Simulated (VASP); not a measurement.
# CaNi2 (Fd-3m) in VASP: single point with PBEsol

Aim: the single point of CaNi2 with PBEsol.

Everything below comes from runs of VASP 6.6.1. Logs are shortened: lines on timing, memory, paths and dates and some standing lists are left out, and cuts for length are marked.

## (1) The cell of the first run

The structure is cubic, space group Fd-3m (No. 227). Conventional cell: a = 7.125 Å, b = 7.125 Å, c = 7.125 Å, α = 90.00°, β = 90.00°, γ = 90.00°. Within 3.3 Å of Ni (site symmetry -3m) lie 6 Ni at 2.52 Å and 6 Ca at 2.95 Å. Within 3.9 Å of Ca (site symmetry -43m) lie 12 Ni at 2.95 Å and 4 Ca at 3.09 Å.

## (2) Single point, PBEsol, collinear spin, ferromagnetic start

INCAR reads:

```
PREC = Accurate
ENCUT = 590
EDIFF = 1E-6
ISMEAR = -1
SIGMA = 0.05
LREAL = False
LASPH = True
NELM = 200
ALGO = Normal
ISIF = 2
LWAVE = False
LCHARG = True
ISPIN = 2
MAGMOM = 1 1 1 1 0 0
LORBIT = 11
LMAXMIX = 4
GGA = PS
LELF = True
LVHAR = True
NBANDS = 59
GGA_COMPAT = False
```

KPOINTS reads:

```
regular mesh
0
Gamma
  7 7 7
```

POSCAR reads:

```
CaNi2
1.0
    0.0000000000      3.5626648874      3.5626648874
    3.5626648874      0.0000000000      3.5626648874
    3.5626648874      3.5626648874      0.0000000000
Ni Ca
4 2
Direct
    0.1250000000      0.1250000000      0.6250000000
    0.1250000000      0.6250000000      0.1250000000
    0.6250000000      0.1250000000      0.1250000000
    0.1250000000      0.1250000000      0.1250000000
    0.7500000000      0.7500000000      0.7500000000
    0.5000000000      0.5000000000      0.5000000000
```

Potentials or basis: VASP PAW PBE potentials, release 64 (Ni_sv_GW, Ca_sv).

On the command line:

```bash
cat potpaw_PBE.64/Ni_sv_GW/POTCAR potpaw_PBE.64/Ca_sv/POTCAR > POTCAR
mpirun -np 1 vasp_std > vasp.out
```

OUTCAR:

```text
PREC = Accurate
   ENCUT = 590
   EDIFF = 1E-6
   ISMEAR = -1
   LREAL = False
   LASPH = True
   NELM = 200
   ISIF = 2
   ISPIN = 2
   LORBIT = 11
   GGA = PS

 ion  position               nearest neighbor table
   1  0.125  0.125  0.625-   4 2.52   2 2.52   3 2.52   4 2.52   2 2.52   3 2.52
   2  0.125  0.625  0.125-   4 2.52   1 2.52   1 2.52   3 2.52   4 2.52   3 2.52
   3  0.625  0.125  0.125-   4 2.52   1 2.52   2 2.52   1 2.52   2 2.52   4 2.52
   4  0.125  0.125  0.125-   1 2.52   2 2.52   3 2.52   1 2.52   2 2.52   3 2.52
   5  0.750  0.750  0.750-   6 3.09   6 3.09   6 3.09   6 3.09
   6  0.500  0.500  0.500-   5 3.09   5 3.09   5 3.09   5 3.09

  LATTYP: Found a face centered cubic cell.
 ALAT       =     7.1253297748

  Lattice vectors:

 A1 = (   0.0000000000,   3.5626648874,   3.5626648874)
 A2 = (   3.5626648874,   0.0000000000,   3.5626648874)
 A3 = (   3.5626648874,   3.5626648874,   0.0000000000)

Analysis of symmetry for initial positions (statically):
=====================================================================
 Subroutine PRICEL returns:
 Original cell was already a primitive cell.

 Routine SETGRP: Setting up the symmetry group for a
 face centered cubic supercell.

 Subroutine GETGRP returns: Found 48 space group operations
 (whereof 24 operations were pure point group operations)
 out of a pool of 48 trial point group operations.

The static configuration has the point symmetry T_d .
 The point group associated with its full space group is O_h .

Analysis of symmetry for dynamics (positions and initial velocities):
=====================================================================
 Subroutine PRICEL returns:
 Original cell was already a primitive cell.

 Routine SETGRP: Setting up the symmetry group for a
 face centered cubic supercell.

 Subroutine GETGRP returns: Found 48 space group operations
 (whereof 24 operations were pure point group operations)
 out of a pool of 48 trial point group operations.

The dynamic configuration has the point symmetry T_d .
 The point group associated with its full space group is O_h .

Analysis of structural, dynamic, and magnetic symmetry:
=====================================================================
[... 144 lines left out ...]
   LRPA    =     F    only Hartree local field effects (RPA)
 spin polarized calculation
  energy-cutoff  :      590.00
  volume of cell :       90.44
 maximum number of plane-waves:      2958
   NGX = 19   NGY = 19   NGZ = 19

 number of electron      91.9999963 magnetization       0.0022027

 Free energy of the ion-electron system (eV)
  ---------------------------------------------------
  ext. energy  EPLUGINS =         0.00000000
  ---------------------------------------------------
  free energy    TOTEN  =       -33.61871389 eV

  energy without entropy =      -33.56768124  energy(sigma->0) =      -33.59319756

 E-fermi :   5.6908     XC(G=0): -11.9764

 val. band max:        5.6777997914   @ k =  -0.4286   0.2857   0.0000
 cond. band min:       5.7141079157   @ k =  -0.2857   0.4286   0.1429
 fundamental gap:      0.0363081243
 Fermi energy:         5.6908157800

 spin component 1

 k-point     1 :       0.0000    0.0000    0.0000
  band No.  band energies     occupation
      1     -96.7879      1.00000
      2     -96.7692      1.00000
      3     -96.7692      1.00000
      4     -96.7692      1.00000
      5     -57.5234      1.00000
      6     -57.3982      1.00000
[... 1209 lines left out ...]
     57      11.2116      0.00000
     58      11.3606      0.00000
 Fermi energy:         5.6908157800

 spin component 2

 k-point     1 :       0.0000    0.0000    0.0000
  band No.  band energies     occupation
      1     -96.7870      1.00000
      2     -96.7684      1.00000
      3     -96.7684      1.00000
      4     -96.7684      1.00000
      5     -57.5224      1.00000
      6     -57.3972      1.00000
[... 1209 lines left out ...]
     57      11.2115      0.00000
     58      11.3606      0.00000
 [bands above 58 left out]

------------------------ aborting loop because EDIFF is reached ----------------------------------------

  FORCE on cell =-STRESS in cart. coord.  units (eV):
  Direction    XX          YY          ZZ          XY          YZ          ZX
  --------------------------------------------------------------------------------------
  -------------------------------------------------------------------------------------
  Total       -2.2766246     -2.2766246     -2.2766246      0.0000000      0.0000000      0.0000000
  in kB      -40.3317520    -40.3317520    -40.3317520      0.0000000      0.0000000      0.0000000
  external PRESSURE =     -40.3317520 kB  Pullay stress =       0.0000000 kB

 VOLUME and BASIS-vectors are now :
 -----------------------------------------------------------------------------
  energy-cutoff  :      590.00
  volume of cell :       90.44
      direct lattice vectors                 reciprocal lattice vectors
     0.000000000  3.562664887  3.562664887    -0.140344381  0.140344381  0.140344381
     3.562664887  0.000000000  3.562664887     0.140344381 -0.140344381  0.140344381
     3.562664887  3.562664887  0.000000000     0.140344381  0.140344381 -0.140344381

 POSITION                                       TOTAL-FORCE (eV/Angst)
 -----------------------------------------------------------------------------------
      2.67200      2.67200      0.89067         0.000000      0.000000      0.000000
      2.67200      0.89067      2.67200         0.000000      0.000000      0.000000
      0.89067      2.67200      2.67200         0.000000      0.000000      0.000000
      0.89067      0.89067      0.89067         0.000000      0.000000      0.000000
      5.34400      5.34400      5.34400        -0.000000     -0.000000     -0.000000
      3.56266      3.56266      3.56266         0.000000      0.000000      0.000000
 -----------------------------------------------------------------------------------
    total drift:                                0.000000      0.000000      0.000000

  FREE ENERGIE OF THE ION-ELECTRON SYSTEM (eV)
  ---------------------------------------------------
  free  energy   TOTEN  =       -33.6187138916 eV

  energy  without entropy=      -33.5676812366  energy(sigma->0) =      -33.59319756

 total charge

# of ion       s       p       d       f       tot
--------------------------------------------------
    1        2.264   6.226   7.849   0.002  16.341
    2        2.264   6.226   7.849   0.002  16.341
    3        2.264   6.226   7.849   0.002  16.341
    4        2.264   6.226   7.849   0.002  16.341
    5        2.077   5.855   0.350   0.000   8.283
    6        2.077   5.855   0.350   0.000   8.283
--------------------------------------------------
tot         13.209  36.615  32.098   0.009  81.931

 magnetization (x)

# of ion       s       p       d       f       tot
--------------------------------------------------
    1        0.000  -0.000   0.001   0.000   0.001
    2        0.000  -0.000   0.001   0.000   0.001
    3        0.000  -0.000   0.001   0.000   0.001
    4        0.000  -0.000   0.001   0.000   0.001
    5       -0.000  -0.000  -0.000   0.000  -0.000
    6       -0.000  -0.000  -0.000   0.000  -0.000
--------------------------------------------------
tot         -0.000  -0.000   0.002   0.000   0.002
```

OSZICAR:

```text
N       E                     dE             d eps       ncg     rms          rms(c)
DAV:   1     0.219845950665E+04    0.21985E+04   -0.48976E+04  7425   0.488E+03
DAV:   2     0.263954733026E+03   -0.19345E+04   -0.18558E+04  7331   0.144E+03
DAV:   3    -0.277077185465E+02   -0.29166E+03   -0.27256E+03  9269   0.833E+02
DAV:   4    -0.606181860581E+02   -0.32910E+02   -0.29627E+02  9313   0.293E+02
[... 12 lines left out ...]
DAV:  17    -0.336187221750E+02    0.46616E-03   -0.13665E-03  9240   0.874E-01    0.853E-02
DAV:  18    -0.336187117684E+02    0.10407E-04   -0.25435E-04  9104   0.317E-01    0.481E-02
DAV:  19    -0.336187117534E+02    0.15010E-07   -0.12265E-04  8072   0.247E-01    0.138E-02
DAV:  20    -0.336187138015E+02   -0.20481E-05   -0.25466E-05  6520   0.659E-02    0.796E-03
DAV:  21    -0.336187138916E+02   -0.90127E-07   -0.75717E-06  6024   0.325E-02
   1 F= -.33618714E+02 E0= -.33593198E+02  d E =-.510327E-01  mag=     0.0009
```

stdout:

```text
POSCAR found type information on POSCAR NiCa
 POSCAR found :  2 types and       6 ions
 scaLAPACK will be used
 -----------------------------------------------------------------------------
|                                                                             |
|                                                                             |
|     You enforced a specific xc type in the INCAR file but a different       |
|     I HOPE YOU KNOW WHAT YOU ARE DOING!                                     |
|                                                                             |
 -----------------------------------------------------------------------------

 LDA part: xc-table for (Slater+PW92), standard interpolation
 POSCAR, INCAR and KPOINTS ok, starting setup
 FFT: planning ... GRIDC
 FFT: planning ... GRID_SOFT
 FFT: planning ... GRID
 WAVECAR not read
 entering main loop
```

It took 10 min on 1 thread of Intel Xeon Platinum 8259CL at 2.50GHz (Skylake/Cascade Lake), shared host; peak memory 0.41 GiB.

What came out:

```yaml
Free_energy: -33.6187 eV
Pressure: -4.0 GPa
Band_gap_on_the_k_mesh: zero (filled and empty bands overlap)
Net_moment: 0.00 μB per cell
Valence_electrons_inside_the_program's_atomic_spheres: Ni 16.34; Ca 8.28
```

Caveat: the cell stands under tension; the moments typed at the start vanished in this run; the PAW data sets were made with another functional, which shifts forces and pressure a little.

The gap in the log of VASP goes by the Fermi energy; the results here count the filled bands.